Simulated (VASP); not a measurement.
# Sr2Rh (Fm-3m) in VASP: single point with PBEsol

Aim: the single point of Sr2Rh with PBEsol.

All numbers are computed with VASP 6.6.1; they aren't measurements. Logs are shortened: lines on timing, memory, paths and dates and some standing lists are left out, and cuts for length are marked.

**1. The cell of the first run**

The structure is cubic, space group Fm-3m (No. 225). The conventional cell has a = 7.302 Å, b = 7.302 Å, c = 7.302 Å, α = 90.00°, β = 90.00°, γ = 90.00°. Sr (site symmetry -43m) has 4 Rh at 3.16 Å and 6 Sr at 3.65 Å within 4.2 Å. Within 4.2 Å of Rh (site symmetry m-3m) lie 8 Sr at 3.16 Å.

**2. Single point, PBEsol**

File INCAR:

```
PREC = Accurate
ENCUT = 500
EDIFF = 1E-6
ISMEAR = 0
SIGMA = 0.1
LREAL = False
LASPH = True
NELM = 120
ALGO = Normal
ISIF = 2
LWAVE = False
LCHARG = False
GGA = PS
NBANDS = 24
GGA_COMPAT = False
```

File KPOINTS:

```
Automatic mesh
0
Gamma
  8 8 8
```

File POSCAR:

```
Sr2Rh
1.0
    5.1632300000      0.0000000000      0.0000000000
    2.5816150000      4.4714883456      0.0000000000
    2.5816150000      1.4904961152      4.2157596415
Sr Rh
2 1
Direct
    0.7500000000      0.7500000000      0.7500000000
    0.2500000000      0.2500000000      0.2500000000
    0.0000000000      0.0000000000      0.0000000000
```

Potentials or basis: VASP PAW PBE potentials, release 64 (Sr_sv, Rh_pv).

On the command line:

```bash
$ cat potpaw_PBE.64/Sr_sv/POTCAR potpaw_PBE.64/Rh_pv/POTCAR > POTCAR
$ mpirun -np 1 vasp_std > vasp.out
```

OUTCAR:

```text
PREC = Accurate
   ENCUT = 500
   EDIFF = 1E-6
   ISMEAR = 0
   LREAL = False
   LASPH = True
   NELM = 120
   ISIF = 2
   GGA = PS

 ion  position               nearest neighbor table
   1  0.750  0.750  0.750-   3 3.16   3 3.16   3 3.16   3 3.16   2 3.65   2 3.65   2 3.65   2 3.65
                             2 3.65   2 3.65
   2  0.250  0.250  0.250-   3 3.16   3 3.16   3 3.16   3 3.16   1 3.65   1 3.65   1 3.65   1 3.65
                             1 3.65   1 3.65
   3  0.000  0.000  0.000-   1 3.16   2 3.16   1 3.16   2 3.16   1 3.16   2 3.16   2 3.16   1 3.16

  LATTYP: Found a face centered cubic cell.
 ALAT       =     7.3019098917

  Lattice vectors:

 A1 = (   5.1632300000,   0.0000000000,   0.0000000000)
 A2 = (   2.5816150000,   4.4714883456,   0.0000000000)
 A3 = (   2.5816150000,   1.4904961152,   4.2157596415)

Analysis of symmetry for initial positions (statically):
=====================================================================
 Subroutine PRICEL returns:
 Original cell was already a primitive cell.

 Routine SETGRP: Setting up the symmetry group for a
 face centered cubic supercell.

 Subroutine GETGRP returns: Found 48 space group operations
 (whereof 48 operations were pure point group operations)
 out of a pool of 48 trial point group operations.

The static configuration has the point symmetry O_h .

Analysis of symmetry for dynamics (positions and initial velocities):
=====================================================================
 Subroutine PRICEL returns:
 Original cell was already a primitive cell.

 Routine SETGRP: Setting up the symmetry group for a
 face centered cubic supercell.

 Subroutine GETGRP returns: Found 48 space group operations
 (whereof 48 operations were pure point group operations)
 out of a pool of 48 trial point group operations.

The dynamic configuration has the point symmetry O_h .

 Subroutine INISYM returns: Found 48 space group operations
 (whereof 48 operations are pure point group operations),
 and found     1 'primitive' translations

----------------------------------------------------------------------------------------

                                     Primitive cell

  volume of cell :      97.3306

  direct lattice vectors                    reciprocal lattice vectors
     5.163230000  0.000000000  0.000000000     0.193677214 -0.111819591 -0.079068391
     2.581615000  4.471488346  0.000000000     0.000000000  0.223639183 -0.079068391
     2.581615000  1.490496115  4.215759642     0.000000000  0.000000000  0.237205174

  length of vectors
     5.163230000  5.163230000  5.163230000     0.237205174  0.237205174  0.237205174

  position of ions in fractional coordinates (direct lattice)
     0.750000000  0.750000000  0.750000000
     0.250000000  0.250000000  0.250000000
     0.000000000  0.000000000  0.000000000

  ion indices of the primitive-cell ions
   primitive index   ion index
                 1           1
                 2           2
                 3           3

----------------------------------------------------------------------------------------

 KPOINTS: Automatic mesh

Automatic generation of k-mesh.
 Grid dimensions read from file:
 generate k-points for:    8    8    8

 Generating k-lattice:

  Cartesian coordinates                     Fractional coordinates (reciprocal lattice)
     0.024209652 -0.013977449 -0.009883549     0.125000000  0.000000000 -0.000000000
     0.000000000  0.027954898 -0.009883549     0.000000000  0.125000000 -0.000000000
     0.000000000  0.000000000  0.029650647     0.000000000  0.000000000  0.125000000

  Length of vectors
     0.029650647  0.029650647  0.029650647

  Shift w.r.t. Gamma in fractional coordinates (k-lattice)
     0.000000000  0.000000000  0.000000000

 Subroutine IBZKPT returns following result:
 ===========================================

 Found     29 irreducible k-points:

 Following reciprocal coordinates:
            Coordinates               Weight
  0.000000  0.000000  0.000000      1.000000
  0.125000  0.000000  0.000000      8.000000
  0.250000  0.000000  0.000000      8.000000
  0.375000 -0.000000 -0.000000      8.000000
  0.500000  0.000000  0.000000      4.000000
  0.125000  0.125000  0.000000      6.000000
[... 16 lines left out ...]
  0.500000  0.250000  0.125000     48.000000
 -0.375000  0.250000  0.125000     24.000000
 [... further k-points ...]
   k-points           NKPTS =     29   k-points in BZ     NKDIM =     29   number of bands    NBANDS=     24
   number of dos      NEDOS =    301   number of ions     NIONS =      3
   total plane-waves  NPLWV =  64000
   dimension x,y,z NGX =    40 NGY =   40 NGZ =   40
   dimension x,y,z NGXF=    80 NGYF=   80 NGZF=   80
   ions per type =               2   1
   NGX,Y,Z   is equivalent  to a cutoff of  12.88, 12.88, 12.88 a.u.
   NGXF,Y,Z  is equivalent  to a cutoff of  25.76, 25.76, 25.76 a.u.
 SYSTEM =  unknown system
   PREC   = accura    normal or accurate (medium, high low for compatibility)
   ISTART =      0    job   : 0-new  1-cont  2-samecut
   ICHARG =      2    charge: 1-file 2-atom 10-const
   ISPIN  =      1    spin polarized calculation?
   LNONCOLLINEAR =      F non collinear calculations
   LSORBIT =      F    spin-orbit coupling
   LASPH  =      T    aspherical Exc in radial PAW
   ENCUT  =  500.0 eV  36.75 Ry    6.06 a.u.   9.41  9.41  9.41*2*pi/ulx,y,z
   NELM   =    120;   NELMIN=  2; NELMDL= -5     # of ELM steps
   EDIFF  = 0.1E-05   stopping-criterion for ELM
   LREAL  =      F    real-space projection
   EDIFFG = 0.1E-04   stopping-criterion for IOM
   NSW    =      0    number of steps for IOM
   IBRION =     -1    ionic relax: 0-MD 1-quasi-New 2-CG
   NFREE  =      0    steps in history (QN), initial steepest desc. (CG)
   ISIF   =      2    stress and relaxation
   ISYM   =      2    0-nonsym 1-usesym 2-fastsym
   POTIM  = 0.5000    time-step for ionic-motion
   TEBEG  =    0.0;   TEEND  =   0.0 temperature during run
   PSTRESS=    0.0 pullay stress
   NELECT =      35.0000    total number of electrons
   NUPDOWN=      -1.0000    fix difference up-down
   EMIN   =  10.00;   EMAX   =-10.00  energy-range for DOS
   EFERMI =   0.00;   METHOD = LEGACY
   ISMEAR =     0;   SIGMA  =   0.10  broadening in eV -4-tet -1-fermi 0-gaus
   EFERMI_NEDOS =   21; number of points for ismear=-14 and -15
   IALGO  =     38    algorithm
   IMIX   =      4    mixing-type and parameters
     AMIX     =   0.40;   BMIX     =  1.00
     AMIX_MAG =   1.60;   BMIX_MAG =  1.00
  volume/ion in A,a.u.               =      32.44       218.94
  Fermi-wavevector in a.u.,A,eV,Ry     =   1.164165  2.199952 18.439692  1.355279
  Thomas-Fermi vector in A             =   2.300706
   LORBIT       =      0    0 simple, 1 ext, 2 COOP (PROOUT), +10 PAW based schemes
   GGA     = PS    functional components
   LHFCALC =     F    Hartree Fock is set to
   AEXX    =    0.0000 exact exchange contribution
   IVDW    =     0    specifies the selected vdW correction
   LEPSILON=     F    determine dielectric tensor
   LRPA    =     F    only Hartree local field effects (RPA)
 non-spin polarized calculation
 Gauss-broadening in eV      SIGMA  =   0.10
  energy-cutoff  :      500.00
  volume of cell :       97.33
 maximum number of plane-waves:      2501
 NGX is ok and might be reduce to    40
   NGX = 19   NGY = 19   NGZ = 19

 number of electron      35.0000003 magnetization

 Free energy of the ion-electron system (eV)
  ---------------------------------------------------
  ext. energy  EPLUGINS =         0.00000000
  ---------------------------------------------------
  free energy    TOTEN  =       -11.95958813 eV

  energy without entropy =      -11.94247999  energy(sigma->0) =      -11.95103406

 E-fermi :   2.9575     XC(G=0):  -9.1182

 val. band max:        2.8800279069   @ k =   0.3750   0.1250   0.0000
 cond. band min:       2.9673520877   @ k =   0.2500   0.2500   0.0000
 fundamental gap:      0.0873241807
 Fermi energy:         2.9574953436

 k-point     1 :       0.0000    0.0000    0.0000
  band No.  band energies     occupation
      1     -41.8961      2.00000
      2     -41.8961      2.00000
      3     -41.8961      2.00000
      4     -32.2590      2.00000
      5     -32.1496      2.00000
      6     -14.4735      2.00000
[... 16 lines left out ...]
     23       7.8348      0.00000
     24       9.6916      0.00000

 k-point     2 :       0.1250    0.0000    0.0000
  band No.  band energies     occupation
      1     -41.8962      2.00000
      2     -41.8961      2.00000
      3     -41.8961      2.00000
      4     -32.2546      2.00000
      5     -32.1537      2.00000
      6     -14.4618      2.00000
[... 16 lines left out ...]
     23       8.2993      0.00000
     24       8.9434      0.00000

 k-point     3 :       0.2500    0.0000    0.0000
  band No.  band energies     occupation
      1     -41.8963      2.00000
      2     -41.8962      2.00000
      3     -41.8962      2.00000
      4     -32.2422      2.00000
      5     -32.1653      2.00000
      6     -14.4294      2.00000
[... 16 lines left out ...]
     23       7.7166      0.00000
     24       8.4044      0.00000

 k-point     4 :       0.3750   -0.0000   -0.0000
  band No.  band energies     occupation
      1     -41.8965      2.00000
      2     -41.8962      2.00000
      3     -41.8962      2.00000
      4     -32.2240      2.00000
      5     -32.1826      2.00000
      6     -14.3817      2.00000
[... 16 lines left out ...]
     23       6.7738      0.00000
     24       7.5163      0.00000

 k-point     5 :       0.5000    0.0000    0.0000
  band No.  band energies     occupation
      1     -41.8965      2.00000
      2     -41.8962      2.00000
      3     -41.8962      2.00000
      4     -32.2038      2.00000
      5     -32.2025      2.00000
      6     -14.3292      2.00000
[... 451 lines left out ...]
 k-point    22 :       0.3750    0.2500    0.1250
  band No.  band energies     occupation
      1     -41.8964      2.00000
      2     -41.8962      2.00000
      3     -41.8962      2.00000
      4     -32.2341      2.00000
      5     -32.1726      2.00000
      6     -14.5107      2.00000
[... 16 lines left out ...]
     23       7.2699      0.00000
     24       7.3013      0.00000

 k-point    23 :       0.5000    0.2500    0.1250
  band No.  band energies     occupation
      1     -41.8965      2.00000
      2     -41.8963      2.00000
      3     -41.8962      2.00000
      4     -32.2196      2.00000
      5     -32.1865      2.00000
      6     -14.5178      2.00000
[... 16 lines left out ...]
     23       6.7300      0.00000
     24       6.9061      0.00000

 k-point    24 :      -0.3750    0.2500    0.1250
  band No.  band energies     occupation
      1     -41.8965      2.00000
      2     -41.8963      2.00000
      3     -41.8962      2.00000
      4     -32.2032      2.00000
      5     -32.2025      2.00000
      6     -14.4991      2.00000
[... 16 lines left out ...]
     23       6.3702      0.00000
     24       6.8106      0.00000

 [... further k-points ...]
[... 5 lines left out ...]
  --------------------------------------------------------------------------------------
  -------------------------------------------------------------------------------------
  Total       -0.7697030     -0.7697030     -0.7697030     -0.0000000     -0.0000000     -0.0000000
  in kB      -12.6702259    -12.6702259    -12.6702259     -0.0000000     -0.0000000     -0.0000000
  external PRESSURE =     -12.6702259 kB  Pullay stress =       0.0000000 kB

 VOLUME and BASIS-vectors are now :
 -----------------------------------------------------------------------------
  energy-cutoff  :      500.00
  volume of cell :       97.33
      direct lattice vectors                 reciprocal lattice vectors
     5.163230000  0.000000000  0.000000000     0.193677214 -0.111819591 -0.079068391
     2.581615000  4.471488346  0.000000000     0.000000000  0.223639183 -0.079068391
     2.581615000  1.490496115  4.215759642     0.000000000  0.000000000  0.237205174

 POSITION                                       TOTAL-FORCE (eV/Angst)
 -----------------------------------------------------------------------------------
      7.74485      4.47149      3.16182        -0.000000     -0.000000      0.000000
      2.58162      1.49050      1.05394         0.000000      0.000000     -0.000000
      0.00000      0.00000      0.00000         0.000000     -0.000000      0.000000
 -----------------------------------------------------------------------------------
    total drift:                                0.000000     -0.000000     -0.000000

  FREE ENERGIE OF THE ION-ELECTRON SYSTEM (eV)
  ---------------------------------------------------
  free  energy   TOTEN  =       -11.9595881252 eV

  energy  without entropy=      -11.9424799934  energy(sigma->0) =      -11.95103406
```

Wall time 2.8 min (1 thread of Intel Xeon 8481C, shared host); peak memory 0.26 GiB.

What came out:

```
Free energy            : -11.9596 eV
Pressure               : -1.3 GPa
Band gap on the k mesh : zero (an odd number of electrons rules out a gap without spin polarisation)
```

Caveat: the PAW data sets were made with another functional, which shifts forces and pressure a little.

The gap in the log of VASP goes by the Fermi energy; the results here count the filled bands.